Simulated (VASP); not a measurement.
# Ta2O5 (C2/m) in VASP: single point with PBEsol

Aim: the single point of Ta2O5 with PBEsol.

Program: VASP 6.6.1. These are calculated values, not measurements. Logs are shortened: lines on timing, memory, paths and dates and some standing lists are left out, and cuts for length are marked.

### 1 The cell of the first run

The structure is monoclinic, space group C2/m (No. 12). Conventional cell: a = 8.571 Å, b = 6.696 Å, c = 5.840 Å, α = 90.00°, β = 131.44°, γ = 90.00°. Within 2.5 Å of Ta (site symmetry m) lie 5 O at 1.85 to 2.07 Å. Within 2.5 Å of O (site symmetry 2/m) lie 2 Ta at 1.91 Å. Within 2.5 Å of O (site symmetry -1) lie 2 Ta at 1.90 Å. Within 2.6 Å of O (site symmetry m) lie 2 Ta at 1.85 to 2.07 Å and 1 O at 2.51 Å.

### 2 Single point, PBEsol

Contents of INCAR:

```
SYSTEM = Ta2O5
  PREC = Accurate
  ENCUT = 520
  EDIFF = 1E-6
  ISMEAR = 0
  SIGMA = 0.02
  LREAL = .FALSE.
  LASPH = .TRUE.
  NELM = 100
  ALGO = Normal
  ISIF = 2
  LWAVE = .FALSE.
  LCHARG = .FALSE.
  GGA = PS
  NBANDS = 35
```

Contents of KPOINTS:

```
regular mesh
0
G
  6 6 6
  0 0 0
```

Contents of POSCAR:

```
Ta2O5
1.0
    4.2843393657     -3.3477904436      0.0909886493
    4.2843393657      3.3477904436      0.0909886493
   -3.9571526981      0.0000000000      4.2947125909
Ta O
2 5
Direct
    0.2345008260      0.2033581098      0.1192053192
    0.7966418902      0.7654991740      0.8807946808
    0.5155693192      0.4844306808      0.5000000000
    0.5155720856      0.9844286751      1.0000021510
    0.9250762440      0.8939336898      0.7219674254
    0.1060663102      0.0749237560      0.2780325746
    0.0155713249      0.4844279144     -0.0000021510
```

Potentials or basis: VASP PAW PBE potentials, release 64 (Ta_pv, O).

Run with:

```sh
> cat potpaw_PBE.64/Ta_pv/POTCAR potpaw_PBE.64/O/POTCAR > POTCAR
> mpirun -np 1 vasp_std > vasp.out
```

OUTCAR:

```text
SYSTEM = Ta2O5
   PREC = Accurate
   ENCUT = 520
   EDIFF = 1E-6
   ISMEAR = 0
   LREAL = .FALSE.
   LASPH = .TRUE.
   NELM = 100
   ISIF = 2
   GGA = PS

 ion  position               nearest neighbor table
   1  0.235  0.203  0.119-   6 1.85   4 1.90   7 1.90   3 1.91   5 2.07   2 3.02
   2  0.797  0.765  0.881-   5 1.85   7 1.90   4 1.90   3 1.91   6 2.07   1 3.02
   3  0.516  0.484  0.500-   1 1.91   2 1.91
   4  0.516  0.984  0.000-   1 1.90   2 1.90
   5  0.925  0.894  0.722-   2 1.85   1 2.07
   6  0.106  0.075  0.278-   1 1.85   2 2.07
   7  0.016  0.484  1.000-   2 1.90   1 1.90

  LATTYP: Found a base centered monoclinic cell.
 ALAT       =     8.5706108848
 B/A-ratio  =     0.7812256299
 C/A-ratio  =     0.6813784942
 COS(beta)  =    -0.6618467065

  Lattice vectors:

 A1 = (   4.2843393657,  -3.3477904436,   0.0909886493)
 A2 = (   4.2843393657,   3.3477904436,   0.0909886493)
 A3 = (  -3.9571526981,   0.0000000000,   4.2947125909)

Analysis of symmetry for initial positions (statically):
=====================================================================
 Subroutine PRICEL returns:
 Original cell was already a primitive cell.

 Routine SETGRP: Setting up the symmetry group for a
 base centered monoclinic supercell.

 Subroutine GETGRP returns: Found  4 space group operations
 (whereof  2 operations were pure point group operations)
 out of a pool of  4 trial point group operations.

The static configuration has the point symmetry C_2 .
 The point group associated with its full space group is C_2h.

Analysis of symmetry for dynamics (positions and initial velocities):
=====================================================================
 Subroutine PRICEL returns:
 Original cell was already a primitive cell.

 Routine SETGRP: Setting up the symmetry group for a
 base centered monoclinic supercell.

 Subroutine GETGRP returns: Found  4 space group operations
 (whereof  2 operations were pure point group operations)
 out of a pool of  4 trial point group operations.

The dynamic configuration has the point symmetry C_2 .
 The point group associated with its full space group is C_2h.

 Subroutine INISYM returns: Found  4 space group operations
 (whereof  2 operations are pure point group operations),
 and found     1 'primitive' translations

[... 104 lines left out ...]
   EDIFF  = 0.1E-05   stopping-criterion for ELM
   LREAL  =      F    real-space projection
   EDIFFG = 0.1E-04   stopping-criterion for IOM
   NSW    =      0    number of steps for IOM
   IBRION =     -1    ionic relax: 0-MD 1-quasi-New 2-CG
   NFREE  =      0    steps in history (QN), initial steepest desc. (CG)
   ISIF   =      2    stress and relaxation
   ISYM   =      2    0-nonsym 1-usesym 2-fastsym
   POTIM  = 0.5000    time-step for ionic-motion
   TEBEG  =    0.0;   TEEND  =   0.0 temperature during run
   PSTRESS=    0.0 pullay stress
   NELECT =      52.0000    total number of electrons
   NUPDOWN=      -1.0000    fix difference up-down
   EMIN   =  10.00;   EMAX   =-10.00  energy-range for DOS
   EFERMI =   0.00;   METHOD = LEGACY
   ISMEAR =     0;   SIGMA  =   0.02  broadening in eV -4-tet -1-fermi 0-gaus
   EFERMI_NEDOS =   21; number of points for ismear=-14 and -15
   IALGO  =     38    algorithm
   IMIX   =      4    mixing-type and parameters
     AMIX     =   0.40;   BMIX     =  1.00
     AMIX_MAG =   1.60;   BMIX_MAG =  1.00
  volume/ion in A,a.u.               =      17.94       121.09
  Fermi-wavevector in a.u.,A,eV,Ry     =   1.220118  2.305688 20.254823  1.488687
  Thomas-Fermi vector in A             =   2.355346
   LORBIT       =      0    0 simple, 1 ext, 2 COOP (PROOUT), +10 PAW based schemes
   GGA     = PS    functional components
   LHFCALC =     F    Hartree Fock is set to
   AEXX    =    0.0000 exact exchange contribution
   IVDW    =     0    specifies the selected vdW correction
   LEPSILON=     F    determine dielectric tensor
   LRPA    =     F    only Hartree local field effects (RPA)
 non-spin polarized calculation
 Gauss-broadening in eV      SIGMA  =   0.02
  energy-cutoff  :      520.00
  volume of cell :      125.61
 maximum number of plane-waves:      3404
   NGX = 21   NGY = 21   NGZ = 21

 number of electron      51.9999999 magnetization

 Free energy of the ion-electron system (eV)
  ---------------------------------------------------
  ext. energy  EPLUGINS =         0.00000000
  ---------------------------------------------------
  free energy    TOTEN  =       -70.20366521 eV

  energy without entropy =      -70.20366521  energy(sigma->0) =      -70.20366521

 E-fermi :  -1.2221     XC(G=0):  -8.5525

 val. band max:       -1.3516300443   @ k =   0.0000   0.0000   0.0000
 cond. band min:       1.8287404191   @ k =   0.5000   0.5000   0.5000
 fundamental gap:      3.1803704634
 Fermi energy:        -1.2220604742

 k-point     1 :       0.0000    0.0000    0.0000
  band No.  band energies     occupation
      1     -35.2846      2.00000
      2     -35.1357      2.00000
      3     -35.0589      2.00000
      4     -35.0331      2.00000
      5     -34.9889      2.00000
      6     -34.8135      2.00000
[... 901 lines left out ...]
     34       5.7429      0.00000
     35       6.5352      0.00000

 [... further k-points ...]

------------------------ aborting loop because EDIFF is reached ----------------------------------------

  FORCE on cell =-STRESS in cart. coord.  units (eV):
  Direction    XX          YY          ZZ          XY          YZ          ZX
  --------------------------------------------------------------------------------------
  -------------------------------------------------------------------------------------
  Total        1.0030373      0.6730685      0.6646454      0.0000000      0.0000000     -0.0314882
  in kB       12.7939638      8.5851392      8.4776996      0.0000000      0.0000000     -0.4016388
  external PRESSURE =       9.9522675 kB  Pullay stress =       0.0000000 kB

 VOLUME and BASIS-vectors are now :
 -----------------------------------------------------------------------------
  energy-cutoff  :      520.00
  volume of cell :      125.61
      direct lattice vectors                 reciprocal lattice vectors
     4.284339366 -3.347790444  0.090988649     0.114464242 -0.149352239  0.105467473
     4.284339366  3.347790444  0.090988649     0.114464242  0.149352239  0.105467473
    -3.957152698  0.000000000  4.294712591    -0.004850125  0.000000000  0.228375542

 POSITION                                       TOTAL-FORCE (eV/Angst)
 -----------------------------------------------------------------------------------
      1.40422     -0.10426      0.55179         0.117149      0.000000     -0.050086
      3.20730     -0.10426      3.92490        -0.117149      0.000000      0.050086
      2.30576     -0.10425      2.23834        -0.000000      0.000000     -0.000000
      6.42650      1.56963      0.13649         0.000000     -0.000000     -0.000000
      4.93632     -0.10426      3.26615         0.178576      0.000000     -0.154608
     -0.32479     -0.10426      1.21054        -0.178576      0.000000      0.154608
     -1.81498      1.56963      4.34020         0.000000     -0.000000      0.000000
 -----------------------------------------------------------------------------------
    total drift:                               -0.000000     -0.010707      0.000000

  FREE ENERGIE OF THE ION-ELECTRON SYSTEM (eV)
  ---------------------------------------------------
  free  energy   TOTEN  =       -70.2036652060 eV

  energy  without entropy=      -70.2036652060  energy(sigma->0) =      -70.20366521
```

OSZICAR:

```text
N       E                     dE             d eps       ncg     rms          rms(c)
DAV:   1     0.451674034506E+03    0.45167E+03   -0.28501E+04  4760   0.141E+03
DAV:   2    -0.522004757388E+02   -0.50387E+03   -0.49134E+03  6050   0.390E+02
DAV:   3    -0.831568214537E+02   -0.30956E+02   -0.30810E+02  5471   0.100E+02
DAV:   4    -0.835951452373E+02   -0.43832E+00   -0.43739E+00  6133   0.131E+01
DAV:   5    -0.836019441496E+02   -0.67989E-02   -0.67959E-02  5719   0.159E+00    0.527E+01
DAV:   6    -0.707418390977E+02    0.12860E+02   -0.63517E+01  5518   0.496E+01    0.196E+01
DAV:   7    -0.703289645720E+02    0.41287E+00   -0.45278E+00  5529   0.129E+01    0.143E+01
DAV:   8    -0.702130712845E+02    0.11589E+00   -0.54393E-01  5931   0.618E+00    0.301E+00
DAV:   9    -0.702008324365E+02    0.12239E-01   -0.41572E-02  5641   0.161E+00    0.376E-01
DAV:  10    -0.702024526346E+02   -0.16202E-02   -0.69487E-03  5784   0.540E-01    0.168E-01
DAV:  11    -0.702032790199E+02   -0.82639E-03   -0.97868E-04  5593   0.192E-01    0.411E-02
DAV:  12    -0.702035548817E+02   -0.27586E-03   -0.18270E-04  5718   0.895E-02    0.188E-02
DAV:  13    -0.702036522829E+02   -0.97401E-04   -0.73239E-05  5665   0.505E-02    0.100E-02
DAV:  14    -0.702036623554E+02   -0.10073E-04   -0.98016E-06  5780   0.182E-02    0.462E-03
DAV:  15    -0.702036650729E+02   -0.27175E-05   -0.28627E-06  4767   0.114E-02    0.207E-03
DAV:  16    -0.702036652060E+02   -0.13302E-06   -0.41672E-07  3624   0.515E-03
   1 F= -.70203665E+02 E0= -.70203665E+02  d E =-.309289E-22
```

Wall time 3.9 min (1 thread of Intel Xeon Platinum 8488C (Sapphire Rapids), shared host); peak memory 0.4 GiB.

Results:

```
Free energy            : -70.2037 eV
Pressure               : 1.0 GPa
Largest force          : 0.236 eV/Å
Band gap on the k mesh : 3.18 eV (least direct gap 3.34 eV)
```

Forces on the atoms (eV/Å):
```
Ta   0.117  0.000 -0.050
Ta  -0.117  0.000  0.050
O    0.000  0.000  0.000
O    0.000  0.000  0.000
O    0.179  0.000 -0.155
O   -0.179  0.000  0.155
O    0.000  0.000  0.000
```

Stress tensor (GPa, compression positive):
```
 1.28  0.00 -0.04
 0.00  0.86  0.00
-0.04  0.00  0.85
```

Caveat: the PAW data sets were made with another functional, which shifts forces and pressure a little; spin-orbit coupling is left out, which moves the levels of the heavy elements. A k mesh can miss the band edges.
